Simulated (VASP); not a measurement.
# YCu (Pm-3m) in VASP: further runs, part 3 of 3

VASP 6.6.1.

## Step 6: Single point, PBEsol

This run uses another cell than the first one, of 20.08 Å³/atom, 0.971 times its volume.

INCAR

```
SYSTEM = YCu
PREC = Accurate ; ENCUT = 520
EDIFF = 1E-7 ; ISMEAR = 0
SIGMA = 0.1 ; LREAL = .FALSE.
LASPH = .TRUE. ; NELM = 60
ALGO = Normal ; ISIF = 2
LWAVE = .FALSE. ; LCHARG = .FALSE.
GGA = PS ; NBANDS = 18
```

KPOINTS

```
regular mesh
0
G
  12 12 12
  0 0 0
```

POSCAR

```
YCu
1.0
    3.4244335580      0.0000000000      0.0000000000
    0.0000000000      3.4244335580      0.0000000000
    0.0000000000      0.0000000000      3.4244335580
Y Cu
1 1
Direct
    0.0000000000      0.0000000000      0.0000000000
    0.5000000000      0.5000000000      0.5000000000
```

Potentials or basis: VASP PAW PBE potentials, release 64 (Y_sv, Cu).

The run is started by

```
$ cat potpaw_PBE.64/Y_sv/POTCAR potpaw_PBE.64/Cu/POTCAR > POTCAR
$ mpirun -np 1 vasp_std > vasp.out
```

OUTCAR:

```text
SYSTEM = YCu
   PREC = Accurate
   ENCUT = 520
   EDIFF = 1E-7
   ISMEAR = 0
   LREAL = .FALSE.
   LASPH = .TRUE.
   NELM = 60
   ISIF = 2
   GGA = PS

 ion  position               nearest neighbor table
   1  0.000  0.000  0.000-   2 2.97   2 2.97   2 2.97   2 2.97   2 2.97   2 2.97   2 2.97   2 2.97

   2  0.500  0.500  0.500-   1 2.97   1 2.97   1 2.97   1 2.97   1 2.97   1 2.97   1 2.97   1 2.97

  LATTYP: Found a simple cubic cell.
 ALAT       =     3.4244335580

  Lattice vectors:

 A1 = (   3.4244335580,   0.0000000000,   0.0000000000)
 A2 = (   0.0000000000,   3.4244335580,   0.0000000000)
 A3 = (   0.0000000000,   0.0000000000,   3.4244335580)

Analysis of symmetry for initial positions (statically):
=====================================================================
 Subroutine PRICEL returns:
 Original cell was already a primitive cell.

 Routine SETGRP: Setting up the symmetry group for a
 simple cubic supercell.

 Subroutine GETGRP returns: Found 48 space group operations
 (whereof 48 operations were pure point group operations)
 out of a pool of 48 trial point group operations.

The static configuration has the point symmetry O_h .

Analysis of symmetry for dynamics (positions and initial velocities):
=====================================================================
 Subroutine PRICEL returns:
 Original cell was already a primitive cell.

 Routine SETGRP: Setting up the symmetry group for a
 simple cubic supercell.

 Subroutine GETGRP returns: Found 48 space group operations
 (whereof 48 operations were pure point group operations)
 out of a pool of 48 trial point group operations.

The dynamic configuration has the point symmetry O_h .

 Subroutine INISYM returns: Found 48 space group operations
 (whereof 48 operations are pure point group operations),
 and found     1 'primitive' translations

----------------------------------------------------------------------------------------
[... 107 lines left out ...]
   EFERMI =   0.00;   METHOD = LEGACY
   ISMEAR =     0;   SIGMA  =   0.10  broadening in eV -4-tet -1-fermi 0-gaus
   EFERMI_NEDOS =   21; number of points for ismear=-14 and -15
   IALGO  =     38    algorithm
   IMIX   =      4    mixing-type and parameters
     AMIX     =   0.40;   BMIX     =  1.00
     AMIX_MAG =   1.60;   BMIX_MAG =  1.00
  volume/ion in A,a.u.               =      20.08       135.50
  Fermi-wavevector in a.u.,A,eV,Ry     =   1.339554  2.531391 24.414371  1.794406
  Thomas-Fermi vector in A             =   2.467937
   LORBIT       =      0    0 simple, 1 ext, 2 COOP (PROOUT), +10 PAW based schemes
   GGA     = PS    functional components
   LHFCALC =     F    Hartree Fock is set to
   AEXX    =    0.0000 exact exchange contribution
   IVDW    =     0    specifies the selected vdW correction
   LEPSILON=     F    determine dielectric tensor
   LRPA    =     F    only Hartree local field effects (RPA)
 non-spin polarized calculation
 Gauss-broadening in eV      SIGMA  =   0.10
  energy-cutoff  :      520.00
  volume of cell :       40.16
 maximum number of plane-waves:      1108
 NGX is ok and might be reduce to    28
   NGX = 13   NGY = 13   NGZ = 13

 number of electron      22.0000000 magnetization

 Free energy of the ion-electron system (eV)
  ---------------------------------------------------
  ext. energy  EPLUGINS =         0.00000000
  ---------------------------------------------------
  free energy    TOTEN  =       -11.58195629 eV

  energy without entropy =      -11.57672143  energy(sigma->0) =      -11.57933886

 E-fermi :   4.8736     XC(G=0): -10.9883

 val. band max:        4.8452897325   @ k =   0.2500   0.2500   0.0000
 cond. band min:       4.8799550173   @ k =   0.5000   0.4167   0.0000
 fundamental gap:      0.0346652848
 Fermi energy:         4.8735948196

 k-point     1 :       0.0000    0.0000    0.0000
  band No.  band energies     occupation
      1     -37.6555      2.00000
      2     -17.4682      2.00000
      3     -17.4682      2.00000
      4     -17.4682      2.00000
      5      -1.7788      2.00000
      6       1.1179      2.00000
[... 481 lines left out ...]
      5       0.7302      2.00000
      6       1.2366      2.00000
[... 10 lines left out ...]
     17      13.0096      0.00000
     18      14.2569      0.00000

 [... further k-points ...]
[... 5 lines left out ...]
  --------------------------------------------------------------------------------------
  -------------------------------------------------------------------------------------
  Total        0.0023982      0.0023982      0.0023982     -0.0000000     -0.0000000      0.0000000
  in kB        0.0956807      0.0956807      0.0956807     -0.0000000     -0.0000000      0.0000000
  external PRESSURE =       0.0956807 kB  Pullay stress =       0.0000000 kB

 VOLUME and BASIS-vectors are now :
 -----------------------------------------------------------------------------
  energy-cutoff  :      520.00
  volume of cell :       40.16
      direct lattice vectors                 reciprocal lattice vectors
     3.424433558  0.000000000  0.000000000     0.292019098  0.000000000  0.000000000
     0.000000000  3.424433558  0.000000000     0.000000000  0.292019098  0.000000000
     0.000000000  0.000000000  3.424433558     0.000000000  0.000000000  0.292019098

 POSITION                                       TOTAL-FORCE (eV/Angst)
 -----------------------------------------------------------------------------------
      0.00000      0.00000      0.00000         0.000000      0.000000      0.000000
      1.71222      1.71222      1.71222         0.000000      0.000000      0.000000
 -----------------------------------------------------------------------------------
    total drift:                                0.000000      0.000000      0.000000

  FREE ENERGIE OF THE ION-ELECTRON SYSTEM (eV)
  ---------------------------------------------------
  free  energy   TOTEN  =       -11.5819562896 eV

  energy  without entropy=      -11.5767214252  energy(sigma->0) =      -11.57933886
```

stdout:

```text
POSCAR found type information on POSCAR Y Cu
 POSCAR found :  2 types and       2 ions
 scaLAPACK will be used
 -----------------------------------------------------------------------------
|                                                                             |
|                                                                             |
|     You enforced a specific xc type in the INCAR file but a different       |
|     I HOPE YOU KNOW WHAT YOU ARE DOING!                                     |
|                                                                             |
 -----------------------------------------------------------------------------

 LDA part: xc-table for (Slater+PW92), standard interpolation
 POSCAR, INCAR and KPOINTS ok, starting setup
 FFT: planning ... GRIDC
 FFT: planning ... GRID_SOFT
 FFT: planning ... GRID
 WAVECAR not read
 entering main loop
```

It took 34 s on 1 thread of Intel Xeon 6975P-C (Granite Rapids), shared host; peak memory 0.22 GiB.

What came out:

| Property | Result |
| --- | --- |
| Free energy | -11.5820 eV |
| Pressure | 0.0 GPa |
| Band gap on the k mesh | none (metal or under the smearing width) |

Levels at points of the mesh, in eV from the Fermi level:
| k point | band 7 | band 8 | band 9 | band 10 | band 11 | band 12 | band 13 | band 14 | band 15 | band 16 |
| --- | --- | --- | --- | --- | --- | --- | --- | --- | --- | --- |
| (0.00, 0.00, 0.00) | -3.76 | -2.98 | -2.98 | -2.98 | 0.44 | 0.44 | 4.90 | 4.90 | 4.90 | 6.17 |
| (0.50, 0.00, 0.00) | -3.18 | -3.03 | -3.03 | -2.90 | -2.11 | 0.29 | 1.77 | 1.77 | 4.88 | 6.42 |
| (0.50, 0.50, 0.00) | -3.28 | -3.28 | -2.69 | -2.13 | 0.66 | 0.66 | 0.89 | 3.47 | 3.47 | 6.25 |
| (0.50, 0.50, 0.50) | -3.22 | -2.68 | -2.68 | -1.77 | -1.77 | -1.77 | 1.67 | 6.41 | 6.41 | 6.62 |

Caveat: the PAW data sets were made with another functional, which shifts forces and pressure a little.

## Step 7: Summary

```tsv
task	cell	cutoff (eV)	gap on the mesh (eV)	pressure (GPa)
single point	equal strain along all axes, cell held, atoms relaxed: +2.0 %	520	none	-4.0
single point	equal strain along all axes, cell held, atoms relaxed: +4.0 %	520	none	-7.3
single point	equal strain along all axes, cell held, atoms relaxed: +6.0 %	520	none	-9.5
relaxation of cell and atoms	relaxed	600	none	0.0
single point	Pm-3m, 20.08 Å³/atom	520	none	0.0
```

Alike in all rows: level PBEsol; potentials or basis VASP PAW PBE potentials, release 64 (Y_sv, Cu); no spin polarisation; k mesh 12 × 12 × 12; smearing gaussian 0.1 eV.

Caveats: the PAW data sets were made with another functional, which shifts forces and pressure a little.

Total energies depend on the potentials used, so only differences within one code and one set of settings carry meaning.
